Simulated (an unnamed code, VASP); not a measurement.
**ZrS2 in two plane-wave programs**

One calculation is typed for both programs; each brings its own data sets. How far apart do they land? The cell is taken from a series of runs on this material, whose earlier steps may have relaxed, scaled, displaced or heated it; both programs get it as it stands.

Program: the unnamed code. Level of theory: plane waves, with VASP 6.6.1 beside it; LDA. Results are calculated unless marked as measured.

### Step 1. Starting point

The structure is trigonal, space group P-3m1 (No. 164). Conventional cell: a = 3.596 Å, b = 3.596 Å, c = 5.648 Å, α = 90.00°, β = 90.00°, γ = 120.00°. Zr has 6 S at 2.53 Å nearest. Nearest to S lie 3 Zr at 2.53 Å. Farther neighbours and most contacts between anions are not listed.

### Step 2. VASP: relaxation of cell and atoms, LDA

The relaxed volume is the usual yardstick between codes: in a stiff, nearly cubic crystal its relative difference is about their pressure difference at one cell divided by the bulk modulus.

Lines of VASP's logs that name or quote its potential files are left out.

Input file INCAR:

```
SYSTEM = ZrS2
PREC = Accurate
ENCUT = 500
EDIFF = 1E-07
NELM = 120
ISMEAR = 0
SIGMA = 0.02
LREAL = .FALSE.
ALGO = Normal
GGA = CA
NBANDS = 18
LASPH = .TRUE.
LORBIT = 11
LWAVE = .FALSE.
LCHARG = .FALSE.
ISIF = 3
IBRION = 2
NSW = 80
EDIFFG = -0.005
GGA_COMPAT = .FALSE.
NELMIN = 4
EFERMI = MIDGAP
KPAR = 2
```

Input file POSCAR:

```
ZrS2
1.0
    3.5961900000      0.0000000000      0.0000000000
   -1.7980950000      3.1143920000      0.0000000000
    0.0000000000      0.0000000000      5.6483520000
Zr S
1 2
Direct
    0.0000000000      0.0000000000      0.0000000000
    0.6666667202      0.3333334404      0.7429421892
    0.3333332798      0.6666665596      0.2570578108
```

Input file KPOINTS:

```
Automatic mesh
0
Gamma
12 12 6
0 0 0
```

The projector-augmented-wave data sets are Zr_sv and S (LDA family, release 64).

On the command line:

```bash
mpirun -np 2 vasp_std
```

Numbers of over 12 decimals in the logs are rounded to 6 here.

What it wrote:

```text
[banner, memory and clock lines left out]
running    2 mpi-ranks, on    1 nodes
 distrk:  each k-point on    1 cores,    2 groups
 distr:  one band on    1 cores,    1 groups

 POSCAR found type information on POSCAR ZrS
 POSCAR found :  2 types and       3 ions
 LDA part: xc-table for (Slater(with rela. corr.)+CA(PZ))
 , standard interpolation
 POSCAR, INCAR and KPOINTS ok, starting setup
 FFT: planning ... GRIDC
 FFT: planning ... GRID_SOFT
 FFT: planning ... GRID
 WAVECAR not read
 entering main loop
       N       E                     dE             d eps       ncg     rms          rms(c)
DAV:   1     0.161236365536E+03    0.16124E+03   -0.11899E+04  3600   0.120E+03
DAV:   2    -0.160113613580E+02   -0.17725E+03   -0.17377E+03  4642   0.287E+02
DAV:   3    -0.251346810405E+02   -0.91233E+01   -0.90813E+01  5980   0.596E+01
DAV:   4    -0.253294212849E+02   -0.19474E+00   -0.19458E+00  5202   0.778E+00
DAV:   5    -0.253348570592E+02   -0.54358E-02   -0.54346E-02  5552   0.104E+00    0.177E+01
DAV:   6    -0.234945491036E+02    0.18403E+01   -0.62153E+00  4100   0.141E+01    0.846E+00
DAV:   7    -0.234059201763E+02    0.88629E-01   -0.58827E-01  5176   0.427E+00    0.388E+00
DAV:   8    -0.233999153045E+02    0.60049E-02   -0.81496E-02  4730   0.167E+00    0.723E-01
DAV:   9    -0.233983177146E+02    0.15976E-02   -0.95668E-03  4176   0.677E-01    0.442E-01
DAV:  10    -0.233983951634E+02   -0.77449E-04   -0.18502E-03  4772   0.320E-01    0.298E-01
DAV:  11    -0.233983328361E+02    0.62327E-04   -0.13968E-04  4526   0.950E-02    0.576E-02
DAV:  12    -0.233983343525E+02   -0.15163E-05   -0.27676E-05  4426   0.334E-02    0.241E-02
DAV:  13    -0.233983330257E+02    0.13268E-05   -0.56959E-06  4126   0.135E-02    0.739E-03
DAV:  14    -0.233983330306E+02   -0.49131E-08   -0.24304E-07  4318   0.287E-03
   1 F= -.23398333E+02 E0= -.23398333E+02  d E =-.233983E+02
 curvature:   0.00 expect dE= 0.000E+00 dE for cont linesearch  0.000E+00
 trial: gam= 0.00000 g(F)=  0.904E-05 g(S)=  0.864E-05 ort = 0.000E+00 (trialstep = 0.100E+01)
 search vector abs. value=  0.177E-04
 bond charge predicted
       N       E                     dE             d eps       ncg     rms          rms(c)
DAV:   1    -0.233983588165E+02   -0.25791E-04   -0.11190E-03  3704   0.248E-01    0.269E-02
DAV:   2    -0.233983459014E+02    0.12915E-04   -0.75234E-05  4512   0.533E-02    0.134E-02
DAV:   3    -0.233983438633E+02    0.20381E-05   -0.68612E-06  4656   0.166E-02    0.713E-03
DAV:   4    -0.233983432280E+02    0.63536E-06   -0.10452E-06  4976   0.670E-03    0.341E-03
DAV:   5    -0.233983431538E+02    0.74186E-07   -0.15751E-07  2748   0.273E-03
   2 F= -.23398343E+02 E0= -.23398343E+02  d E =-.101232E-04
 trial-energy change:   -0.000010  1 .order   -0.000010   -0.000018   -0.000003
 step:   1.1945(harm=  1.1945)  dis= 0.00056  next Energy=   -23.398344 (dE=-0.106E-04)
 reached required accuracy - stopping structural energy minimisation
```

OUTCAR, selected parts (step 2):

```text
ion  position               nearest neighbor table
   1  0.000  0.000  0.000-   3 2.53   2 2.53   2 2.53   3 2.53   2 2.53   3 2.53
   2  0.667  0.333  0.743-   1 2.53   1 2.53   1 2.53
   3  0.333  0.667  0.257-   1 2.53   1 2.53   1 2.53

  LATTYP: Found a hexagonal cell.
 ALAT       =     3.5961900000
 C/A-ratio  =     1.5706489368

 Subroutine GETGRP returns: Found 12 space group operations
 (whereof 12 operations were pure point group operations)

The static configuration has the point symmetry D_3d.

 Found    100 irreducible k-points:

   k-points           NKPTS =    100   k-points in BZ     NKDIM =    100   number of bands    NBANDS=     18

   dimension x,y,z NGX =    28 NGY =   28 NGZ =   42
   dimension x,y,z NGXF=    56 NGYF=   56 NGZF=   84

   ENCUT  =  500.0 eV  36.75 Ry    6.06 a.u.   6.56  6.56 10.30*2*pi/ulx,y,z

   NELECT =      24.0000    total number of electrons

 k-points in reciprocal lattice and weights: Automatic mesh
   0.00000000  0.00000000  0.00000000       0.001
   0.08333333  0.00000000  0.00000000       0.007
   0.16666667 -0.00000000  0.00000000       0.007
   0.25000000 -0.00000000  0.00000000       0.007
   0.33333333 -0.00000000  0.00000000       0.007
   0.41666667 -0.00000000  0.00000000       0.007
   0.50000000 -0.00000000  0.00000000       0.003
   0.08333333  0.08333333  0.00000000       0.007
   0.16666667  0.08333333  0.00000000       0.014
[...]
0.33333333  0.25000000  0.50000000       0.014
   0.33333333  0.33333333  0.50000000       0.002

 average (electrostatic) potential at core
       1 -78.0866       2 -85.6896       3 -85.6896

 E-fermi :   5.7574

 k-point     1 :       0.0000    0.0000    0.0000
  band No.  band energies     occupation
    ...
      8       2.4378      2.00000
      9       2.4378      2.00000
     10       5.2897      2.00000
     11       5.2897      2.00000
     12       5.5289      2.00000
     13       6.8222      0.00000
     14       6.8222      0.00000
     15       7.5028      0.00000
     16      10.1704      0.00000
     17      10.1704      0.00000
    ...

 k-point     2 :       0.0833    0.0000    0.0000
  band No.  band energies     occupation
    ...
      8       2.3638      2.00000
      9       2.4861      2.00000
     10       4.7484      2.00000
     11       5.0437      2.00000
     12       5.5044      2.00000
     13       6.9013      0.00000
     14       7.0929      0.00000
     15       7.5849      0.00000
     16       9.9330      0.00000
     17      10.1655      0.00000
    ...

 k-point     3 :       0.1667   -0.0000    0.0000
  band No.  band energies     occupation
    ...
      8       2.2201      2.00000
      9       2.6082      2.00000
     10       3.6969      2.00000
     11       4.6087      2.00000
     12       5.2923      2.00000
     13       6.8100      0.00000
     14       7.5785      0.00000
     15       7.8586      0.00000
     16       9.9790      0.00000
     17      10.2371      0.00000
    ...

  Total       -0.0143137     -0.0143137     -0.0053191      0.0000000     -0.0000000      0.0000000
  in kB       -0.3624833     -0.3624834     -0.1347005      0.0000000     -0.0000000      0.0000000
  external PRESSURE =      -0.2865557 kB  Pullay stress =       0.0000000 kB

  energy-cutoff  :      500.00
  volume of cell :       63.27
      direct lattice vectors                 reciprocal lattice vectors
     3.595752640  0.000000000  0.000000000     0.278105893  0.160564507 -0.000000000
    -1.797876320  3.114013235  0.000000000     0.000000000  0.321129014  0.000000000
     0.000000000  0.000000000  5.650220095    -0.000000000 -0.000000000  0.176984256

 POSITION                                       TOTAL-FORCE (eV/Angst)
 -----------------------------------------------------------------------------------
      3.59575      0.00000      0.00000         0.000000      0.000000      0.000000
      1.79788      1.03800      4.19732         0.000000      0.000000     -0.001238
      0.00000      2.07601      1.45290        -0.000000     -0.000000      0.001238
 -----------------------------------------------------------------------------------
    total drift:                                0.000000      0.000000     -0.000000

  FREE ENERGIE OF THE ION-ELECTRON SYSTEM (eV)
  ---------------------------------------------------
  free  energy   TOTEN  =       -23.3983431538 eV

  energy  without entropy=      -23.3983431538  energy(sigma->0) =      -23.39834315

 reached required accuracy - stopping structural energy minimisation

 total charge
# of ion       s       p       d       tot
------------------------------------------
    1        2.181   6.030   1.525   9.736
    2        1.346   2.405   0.000   3.750
    3        1.346   2.405   0.000   3.750
--------------------------------------------------
tot          4.873  10.839   1.525  17.237

[... 3 further parts left out ...]
```

CONTCAR:

```
ZrS2
   1.00000000000000
     3.5957526399766144    0.0000000000000000    0.0000000000000000
    -1.7978763199883072    3.1140132350715088    0.0000000000000000
     0.0000000000000000    0.0000000000000000    5.6502200945120755
  Zr              S
     1     2
Direct
     1.0000000000000000    0.0000000000000000    0.0000000000000000
     0.6666667201999985    0.3333334403999970    0.7428595324590516
     0.3333332798000015    0.6666665596000030    0.2571404675409484
```

### Step 3. The unnamed code: relaxation of cell and atoms, LDA

Unnamed-code runs on norm-conserving files, of PseudoDojo where its log says so.

The same cell, functional (in two slightly different forms), mesh and smearing now go to the unnamed code.

Input file input.yaml:

```yaml
crystal:
  lattice:
    - [3.5961895537, 0.0, 0.0]
    - [-1.7980947768, 3.1143915103, 0.0]
    - [0.0, 0.0, 5.6483521868]
  atoms:
    - { symbol: Zr, position: [0.0, 0.0, 0.0] }
    - { symbol: S, position: [0.6666666667, 0.3333333333, 0.742942117] }
    - { symbol: S, position: [0.3333333333, 0.6666666667, 0.257057883] }
kpoints:
  mp_grid: { grid: [12, 12, 6] }
hamiltonian:
  xc: lda
  pseudopotentials: { kind: nc, accuracy: standard }
scf:
  occupations: { method: gaussian, width: 0.02 }
output:
  forces: true
  stress: true
  eigenvalues: true
basis:
  ecutwfc: 789.13
relax:
  adjacent_minimum: "off"
  f_tol: 0.003
  max_steps: 80
  cell: { stress_tol: 0.03 }
```

On the command line:

```bash
dft run input.yaml --threads 4 --pin off --max-ram 16384MiB --backend cpu --events-out ev --progress --plain --runs-dir out
```

What it wrote:

```text
Warning: basis.ecutwfc = 789.13 eV is below the records' recommended 952.398519 eV, and the density's cutoff is lower with it unless basis.ecutrho_ratio is high enough to keep the records' density cutoff: compare with a run at a higher cutoff
Engine: dft, aarch64-unknown-linux-gnu
Pseudopotentials: kind: nc
Pseudopotential: Zr, nc, valence charge 12, recommended cutoff 952.398519 eV (normal), Zr.nc.paw (PseudoDojo's, or run here from an input of PseudoDojo's; its table is named by hamiltonian.pseudopotentials.accuracy)
Pseudopotential: S, nc, valence charge 6, recommended cutoff 734.707429 eV (normal), S.nc.paw (PseudoDojo's, or run here from an input of PseudoDojo's; its table is named by hamiltonian.pseudopotentials.accuracy)
Functional definition: SPW92
  exchange = slater_x
  correlation = pw_c
Crystal: 3 atoms, lattice volume = 63.261 Å³
Basis set: ecut = 789.13 eV, 3211 PW (Γ)
Bands: 16, of which v1, the nominal top of the filled ones, is band 12 counted from 1 (11 counted from 0)
Symmetry: 12 space group operations
Space group: P-3m1 (ITA 164), of the structure as read, at distance tolerance 4.0e-5 Å
k-points: 100 of 864
Non-local potential: Zr, projectors of the file, l = 0: 2, l = 1: 2, l = 2: 2
Non-local potential: S, projectors of the file, l = 0: 2, l = 1: 2, l = 2: 2
Initial density: superposition of atomic densities (chi_scale 0.1, normalization cell, long waves kept (reshape's long-wave potential 0.04 eV rms))
Initial wavefunctions: pseudopotential atomic-orbital guess
Functional: x = slater, c = lda
SCF iter   1: F=—  HF=-1987.185265 eV  |F-HF|=—  |Δ(HF+E_count)|=         —  Δρ=5.49e-2  dr2=6.69e0  ethr=3.10e-3  ⟨swp⟩=7.3  Hψ=10063  notcnv=0
preconditioner: auto → Resta (q_TF=auto, 2.321 Å⁻¹)  ε∞=7.2  [insulator: Δε(μ)=0.109 eV  Ē_g=7.502 eV  σ=0.020 eV  W_gap=1.00  n_scr=22 (ndim 8)  ℏωp=18.7 eV  f_vac=0.000  D(μ)=0.00/eV (n_scr^D=0)  ε∞_Penn≈7.2]
SCF iter   2: F=—  HF=-1985.961449 eV  |F-HF|=—  |Δ(HF+E_count)|=    1.22e0  Δρ=2.24e-2  dr2=7.28e-1  ethr=3.10e-3  ⟨swp⟩=3.5  Hψ=3890  notcnv=0
SCF iter   3: F=—  HF=-1985.770637 eV  |F-HF|=—  |Δ(HF+E_count)|=   1.91e-1  Δρ=9.07e-3  dr2=1.15e-1  ethr=3.03e-3  ⟨swp⟩=2.0  Hψ=2583  notcnv=0
SCF iter   4: F=—  HF=-1985.742214 eV  |F-HF|=—  |Δ(HF+E_count)|=   2.84e-2  Δρ=2.72e-3  dr2=6.11e-3  ethr=4.80e-4  ⟨swp⟩=2.8  Hψ=2673  notcnv=0
SCF iter   5: F=—  HF=-1985.741617 eV  |F-HF|=—  |Δ(HF+E_count)|=   5.97e-4  Δρ=5.28e-4  dr2=1.90e-4  ethr=2.54e-5  ⟨swp⟩=2.4  Hψ=2671  notcnv=0
SCF iter   6: F=—  HF=-1985.741703 eV  |F-HF|=—  |Δ(HF+E_count)|=   8.54e-5  Δρ=1.09e-4  dr2=6.39e-6  ethr=7.90e-7  ⟨swp⟩=2.5  Hψ=2715  notcnv=0
SCF iter   7: F=—  HF=-1985.741710 eV  |F-HF|=—  |Δ(HF+E_count)|=   7.58e-6  Δρ=2.24e-5  dr2=4.01e-7  ethr=2.66e-8  ⟨swp⟩=2.4  Hψ=2614  notcnv=0
SCF iter   8: F=-1985.741710 eV  HF=-1985.741710 eV  |F-HF|=1.36e-9  |Δ(HF+E_count)|=   1.75e-7  Δρ=4.40e-6  dr2=1.10e-8  ethr=4.17e-10  ⟨swp⟩=7.8  Hψ=8512  notcnv=0
the search or the solves at the SCF's close seem to have found levels that the self-consistency loop had missed (the run counts 1). By its estimate they hold under 1e-12 electrons; where the run keeps them, the occupations were computed again with them
SCF 1 converged in 8 iterations: F = -1985.741710 eV  dr2 = 1.10e-8
relax step   1: F+E_penalty+E_count = -1985.74171028 eV  Δ(F+E_penalty+E_count) = +0.000e0 eV  max|allowed force component| = 4.646e-4 eV/Å  Δτ_max = 0.0000 Å  P = -0.011 GPa  Ω = 63.261 Å³  (8 SCF iters, dr2 threshold 1.00e-7 eV, accepted)
[...]
relax step   2: F+E_penalty+E_count = -1985.74170843 eV  Δ(F+E_penalty+E_count) = +1.842e-6 eV  max|allowed force component| = 2.722e-4 eV/Å  Δτ_max = 0.0005 Å  P = +0.015 GPa  Ω = 63.268 Å³  energy of the carried Pulay correction = -7.570e-6 eV  (4 SCF iters, dr2 threshold 2.56e-9 eV, accepted)
[...]
relax step   3: F+E_penalty+E_count = -1985.74172945 eV  Δ(F+E_penalty+E_count) = -2.101e-5 eV  max|allowed force component| = 2.840e-4 eV/Å  Δτ_max = 0.0000 Å  P = +0.015 GPa  Ω = 63.268 Å³  stress off target by 2.41e-2 GPa  SCF on the basis re-selected at this cell (its energy is not comparable with the rows above)  (6 SCF iters)
basis re-selected at this cell: Δ(F+E_penalty+E_count) = -2.101e-5 eV, ΔP = +0.000 GPa vs the last step (what re-selecting the basis moved, of the pressure what is left beyond the Pulay correction that the steps carried, after the strain that the cell walked since its last selection, with what the two solves' SCF thresholds leave and, on support functions, any second-order correction that the steps lacked; it is no m [...]
SCF converged after 6 iterations
Free energy (F): -1985.741729 eV
Harris-Foulkes:  -1985.741729 eV  (|F-HF|=2.96e-12)
Internal energy: -1985.741729 eV  (E = F + TS)
E sigma→0 (E₀):  -1985.741729 eV
Fermi energy:    8.355482 eV
--- Per-component energies (eV) ---
  E_band       = -145.308711
  E_kinetic    = 601.155256
  E_local      = -1392.698676  (includes V_loc(G=0)·N_el)
  E_nonlocal   = 227.637261
  E_hartree    = 405.437752
  E_xc         = -444.833406
  E_vxc        = -392.278099  (∫ρ·V_xc dr)
  E_ewald      = -1382.439917
  E_smearing   = -0.000000  (= −TS)
  E_closure    = 0.000000  (closes the sum)
  Σ components = -1985.741729   (vs F -1985.741729, Δ=0.00e0)
--- Forces (eV/Å), atoms counted from 1 ---
  atom   1  Zr     0.00000000     0.00000000     0.00000000
  atom   2  S      0.00000000    -0.00000000     0.00028400
  atom   3  S      0.00000000     0.00000000    -0.00028400
  max |Σ_I F_I| component: 1.85e-17 eV/Å
--- Stress (GPa, compression-positive) ---
        0.024117       0.000000      -0.000000
        0.000000       0.024117      -0.000000
       -0.000000      -0.000000      -0.002027
  P = ⅓ Tr σ = 0.0154 GPa (0.154 kbar)
--- Band table (eV; the first three rows and the last of 100) ---
  k-point 0: bands = [... 8 lower, 5.0328, 7.8897, 7.8897, 8.1266, 9.4201, 9.4201, 10.1013, 12.7625]
  k-point 1: bands = [... 8 lower, 5.0488, 7.5572, 7.8297, 7.8297, 9.4051, 9.4051, 10.3158, 12.9057]
  k-point 2: bands = [... 8 lower, 5.0820, 6.4879, 7.7137, 7.7137, 9.3743, 9.3743, 10.5206, 13.2128]
  k-point 99: bands = [... 8 lower, 4.7619, 5.6067, 6.0421, 6.0421, 10.2814, 10.6929, 10.6929, 13.8124]
--- Relaxed structure (2 steps of the walk, 2 accepted, 1 SCFs on fresh bases) ---
  F+E_penalty+E_count = -1985.74172945 eV   max|allowed force component| = 2.840e-4 eV/Å   (the final SCF, on the basis selected at the relaxed cell)
  cell:  # Å, volume = 63.2678 Å³
    - [3.594872, -2.8856868331592922e-11, 0]
    - [-1.797436, 3.113250, 0]
    - [0, 0, 5.653082]
  atoms:
    - { symbol: Zr, position: [0, 0, 0] }
    - { symbol: S, position: [0.666667, 0.333333, 0.743025] }
    - { symbol: S, position: [0.333333, 0.666667, 0.256975] }
```

Elapsed: 10 s, on 4 threads of Arm Neoverse V1, shared host; peak memory 0.5 GiB.

The column dr2 measures how far the density is from self-consistency, as an energy; F and HF (Harris–Foulkes) agree once it is small.

### Step 4. Differences

Known differences besides the potentials themselves: the two LDA forms differ slightly; the cutoff is 789.13 eV in the unnamed code and 500 eV in VASP; VASP's log shows a relativistic correction to its local exchange, the unnamed code's none; the unnamed code adds a Pulay correction to the stress that steers its cell, VASP none; the unnamed code's log warns that its cutoff lies below the recommended one. Total energies have different zeros and are not compared.

Compared:

```csv
quantity,unnamed code,VASP,difference
volume (Å³),63.27,63.27,+0.00 %
"edge a after relaxation, in the typed setting (Å)",3.595,3.596,-0.03 %
"edge c after relaxation, in the typed setting (Å)",5.653,5.650,+0.05 %
```

### Step 5. The unnamed code: zone-centre phonons, LDA

Second derivatives magnify differences that forces hide, and they need a tight electronic threshold.

The cell is taken from a series of runs on this material, whose earlier steps may have relaxed, scaled, displaced or heated it; both programs get it as it stands.

input.yaml, the sections that differ from step 3:

```yaml
crystal:
  lattice:
    - [3.5954345537, 0.0, 0.0]
    - [-1.7977172769, 3.1137376612, 0.0]
    - [0.0, 0.0, 5.6525791705]
  atoms:
    - { symbol: Zr, position: [0.0, 0.0, 0.0] }
    - { symbol: S, position: [0.6666666667, 0.3333333333, 0.7430502583] }
    - { symbol: S, position: [0.3333333333, 0.6666666667, 0.2569497417] }
scf:
  occupations: { method: fixed }
output:
  eigenvalues: true
phonons:
  method: dfpt
  dielectric: true
  rigid_motions: translations
# kpoints, hamiltonian, basis: as in step 3
# relax: removed
```

What it wrote:

```text
[...]
Crystal: 3 atoms, lattice volume = 63.282 Å³
Basis set: ecut = 789.13 eV, 3211 PW (Γ), exchange–correlation on 72×72×108 points (8 copies of the dense FFT grid, shifted against one another)
Bands: 16, of which v1, the nominal top of the filled ones, is band 12 counted from 1 (11 counted from 0)
Symmetry: 12 space group operations
[...]
optical modes at Γ + LO–TO along q̂ = [1.0000, 0.0000, 0.0000]:
      ω (cm⁻¹)  modes    IR ((D/Å)²/amu)
[...]
optical modes at Γ + LO–TO along q̂ = [0.0000, 1.0000, 0.0000]:
      ω (cm⁻¹)  modes    IR ((D/Å)²/amu)
[...]
optical modes at Γ + LO–TO along q̂ = [0.0000, 0.0000, 1.0000]:
      ω (cm⁻¹)  modes    IR ((D/Å)²/amu)
        165.36      2            60.8825
        255.33      2             0.0000
        320.99      1             0.0000
        346.53      1             3.0253
[key lines of the parts left out:]
SCF converged after 10 iterations
Free energy (F): -1985.741726 eV
Fermi energy:    8.124330 eV
```

Run time: 2.2 min. Hardware: 4 threads of Arm Neoverse V1, shared host; peak memory 2.5 GiB.

[end of part 1 of 2]

[Lines on the potential files, build, host, timing and source positions are cut from VASP's logs without a mark.]

[Logs are printed without paths, hosts, clocks, repeated set-up lines and the standing remarks that a program may print on its own settings, such as how far it seeks lower states.]

[Hosts, paths, dates, database ids (printed as entryN), source tags and the programs' standing remarks are cut or masked in the printed files.]

[VASP runs that did not converge can be left out without a line of their own.]
